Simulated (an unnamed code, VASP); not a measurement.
# SiGe7 (Si0.14Ge0.86, diamond-type random alloy) in two plane-wave programs, part 2 of 2

Aim: how closely do two programs agree when they are given the same cell, functional and k mesh? The cell is invented: As first built, before any earlier steps moved the atoms or strained the cell (in the runner's words): 1x2x2 conventional cells of the Ge type (32 atoms: 4 Si, 28 Ge); Ge/Si share their sites, the best of 600 random draws by like-pair counts in two shells; start lattice by linear mixing of the end members' cells; atoms moved at random by 0.02 A. It may not be a known or stable phase. The structure shown is the start of the unnamed-code relaxation below; VASP solves that cell, so the two are compared at the walk's first step.

VASP 6.6.1 and the unnamed code.

So far: Starting point; the unnamed code: relaxation, r2SCAN.

### 3. VASP: single point, r2SCAN, start cell

Level of this step: r2SCAN; plane waves and PAW (Si, Ge_d); invented cell (VASP).

The same cell, functional, mesh and smearing now go to VASP, with its own data sets.

Lines of VASP's logs that name or quote its potential files are left out.

Input file INCAR:

```
SYSTEM = SiGe7
PREC = Accurate
ENCUT = 450
EDIFF = 1E-06
NELM = 120
ISMEAR = -1
SIGMA = 0.01
LREAL = Auto
ALGO = Normal
METAGGA = R2SCAN
LASPH = .TRUE.
NBANDS = 236
LORBIT = 11
LWAVE = .FALSE.
LCHARG = .FALSE.
ISIF = 2
ISYM = 0
GGA_COMPAT = .FALSE.
EFERMI = MIDGAP
LMIXTAU = .TRUE.
KPAR = 4
```

Input file POSCAR:

```
SiGe7
1.0
    5.6350700000     -0.0003900000      0.0000600000
   -0.0007700000     11.2839200000      0.0006600000
    0.0001200000      0.0006600000     11.2840100000
Si Ge
4 28
Direct
    0.2497380612      0.1251799262      0.8744322627
    0.4971203540      0.9978679280      0.5030402827
    0.7502271069      0.3730720421      0.8750177250
    0.2540342128      0.8772206102      0.6240694392
    0.9987524063      0.9998408054      0.2512918882
    0.2502671385      0.3736392925      0.1238157696
    0.0002790306      0.2491725240      0.9958813870
    0.2540782035      0.1218680671      0.3781372333
    0.4961574162      0.0019793530      0.9979403531
    0.7507880192      0.3741470191      0.3754168966
    0.4999159494      0.2486307547      0.2506383731
    0.7507238547      0.1251259286      0.1239605755
    0.0090522654      0.0000805580      0.7492725905
    0.2493868696      0.3736629972      0.6271120301
    0.9994251771      0.2480041562      0.5010874992
    0.5007215603      0.2487165544      0.7539080348
    0.7460810392      0.1219681003      0.6252807943
    0.0010034700      0.4995192591      0.2500503152
    0.2494838463      0.8752467925      0.1250182664
    0.9996250632      0.7496091683      0.9999499540
    0.2496040839      0.6254607607      0.3759986228
    0.5049384052      0.4974191842      0.9979467766
    0.7460829286      0.8765784470      0.3786399244
    0.5007120755      0.7502295150      0.2506799272
    0.7500644537      0.6242874837      0.1250036969
    0.9948399606      0.4975391001      0.7524020214
    0.0043511971      0.7528030796      0.5029863399
    0.2503918801      0.6242884153      0.8744207907
    0.5001933530      0.4995838686      0.5010134042
    0.7509346871      0.8758318133      0.8738628285
    0.4963185112      0.7523094878      0.7477105831
    0.7508525215      0.6255077719      0.6260223195
```

Input file KPOINTS:

```
Points of the shifted mesh
12
Reciprocal
 0.0000000000  0.2500000000  0.2500000000 1
 0.0000000000  0.2500000000  0.7500000000 1
 0.0000000000  0.7500000000  0.2500000000 1
 0.0000000000  0.7500000000  0.7500000000 1
 0.3333333333  0.2500000000  0.2500000000 1
 0.3333333333  0.2500000000  0.7500000000 1
 0.3333333333  0.7500000000  0.2500000000 1
 0.3333333333  0.7500000000  0.7500000000 1
 0.6666666667  0.2500000000  0.2500000000 1
 0.6666666667  0.2500000000  0.7500000000 1
 0.6666666667  0.7500000000  0.2500000000 1
 0.6666666667  0.7500000000  0.7500000000 1
```

Potentials, in the order of the species: Si and Ge_d (PBE family, release 64).

The run is started by

```bash
> mpirun -np 4 vasp_std
```

Numbers of over 12 decimals in the logs are rounded to 6 here.

The program printed:

```text
[banner, memory and clock lines left out]
running    4 mpi-ranks, on    1 nodes
[...]
|                                                                             |
|               ----> ADVICE to this user running VASP <----                  |
|                                                                             |
|     You enforced a specific xc type in the INCAR file but a different       |
|     [... a line on the potential file left out ...]
|     I HOPE YOU KNOW WHAT YOU ARE DOING!                                     |
|                                                                             |

 LDA part: xc-table for (None), standard interpolation
 POSCAR, INCAR and KPOINTS ok, starting setup
[...]
entering main loop
       N       E                     dE             d eps       ncg     rms          rms(c)
DAV:   1     0.667488198737E+04    0.66749E+04   -0.15103E+05  6128   0.439E+03
DAV:   2     0.115009806116E+04   -0.55248E+04   -0.53650E+04  5664   0.109E+03
DAV:   3    -0.230628837176E+03   -0.13807E+04   -0.13181E+04  5840   0.298E+02
DAV:   4    -0.448466317497E+03   -0.21784E+03   -0.20600E+03  6404   0.117E+02
[...]
DAV:  23    -0.423248831258E+03    0.19720E-05   -0.19102E-06  3912   0.448E-02    0.163E-03
DAV:  24    -0.423248832709E+03   -0.14505E-05   -0.12453E-06  3168   0.582E-03    0.151E-03
DAV:  25    -0.423248832703E+03    0.56607E-08   -0.48336E-07  3168   0.390E-03
   1 F= -.42324883E+03 E0= -.42324883E+03  d E =-.175930E-19
```

OUTCAR, selected parts (step 3):

```text
  Total       -0.7517612     -0.8409490     -0.8369552      0.0019890     -0.0081389      0.0126776
  in kB       -1.6786793     -1.8778351     -1.8689171      0.0044414     -0.0181741      0.0283091
  external PRESSURE =      -1.8084772 kB  Pullay stress =       0.0000000 kB

 POSITION                                       TOTAL-FORCE (eV/Angst)
 -----------------------------------------------------------------------------------
      1.40730      1.41300      9.86720         0.000942      0.001862     -0.004342
      2.80060     11.26000      5.67700         0.000483      0.003378     -0.002482
      4.22740      4.21000      9.87400        -0.000210      0.000654      0.000881
      1.43090      9.89880      7.04260         0.002888     -0.002070      0.000152
      5.62730     11.28190      2.83630        -0.003519      0.000654      0.006155
      1.41000      4.21610      1.39740         0.003474     -0.005281     -0.003618
      0.00150      2.81230     11.23770         0.000976     -0.003571      0.013031
      1.43170      1.37530      4.26700         0.000952      0.006356     -0.006596
      2.79600      0.02280     11.26080        -0.005738      0.009081     -0.003206
      4.23050      4.22180      4.23650         0.002654     -0.005390      0.003067
      2.81690      2.80550      2.82840         0.004653     -0.006975      0.003721
      4.23030      1.41170      1.39890         0.001606      0.001484     -0.005351
      0.05110      0.00140      8.45480        -0.015276      0.001965     -0.004193
      1.40510      4.21670      7.07660        -0.004291     -0.007344      0.002744
[...]
-----------------------------------------------------------------------------------
    total drift:                               -0.008599     -0.053425      0.008459

  FREE ENERGIE OF THE ION-ELECTRON SYSTEM (eV)
  ---------------------------------------------------
  free  energy   TOTEN  =      -423.2488327031 eV

  energy  without entropy=     -423.2488327031  energy(sigma->0) =     -423.24883270

[... 3 further parts left out ...]
[key lines of the parts left out:]
E-fermi :   5.2126
```

The run ends at a pressure of -0.18 GPa, with forces up to 0.016 eV/Å.

### 4. Comparison

Known differences besides the potentials themselves: VASP keeps PBE cores, the unnamed code makes them for the functional; the cutoff is 500 eV in the unnamed code and 450 eV in VASP (PREC = Accurate, projectors in real space). Total energies have different zeros and are not compared.

The largest component of a force difference here is 15 meV/Å.

### 5. Results

| Item | Value |
| --- | --- |
| r.m.s. force difference (single point, r2SCAN, start cell) | 7.5 meV/Å |

**Reading.** The r.m.s. force difference is 7.5 meV/Å (single point, r2SCAN, start cell), within the 12 meV/Å picked in this series as the mark of a large difference. Such differences can come from data sets, numerical settings and the points named under the comparisons, not from the functional's error against experiment.

[Lines on the potential files, build, host, timing and source positions are cut from VASP's logs without a mark.]

[Logs are printed without paths, hosts, clocks, repeated set-up lines and the standing remarks that a program may print on its own settings, such as how far it seeks lower states.]

[Hosts, paths, dates, database ids (printed as entryN), source tags and the programs' standing remarks are cut or masked in the printed files.]

[VASP runs that did not converge can be left out without a line of their own.]
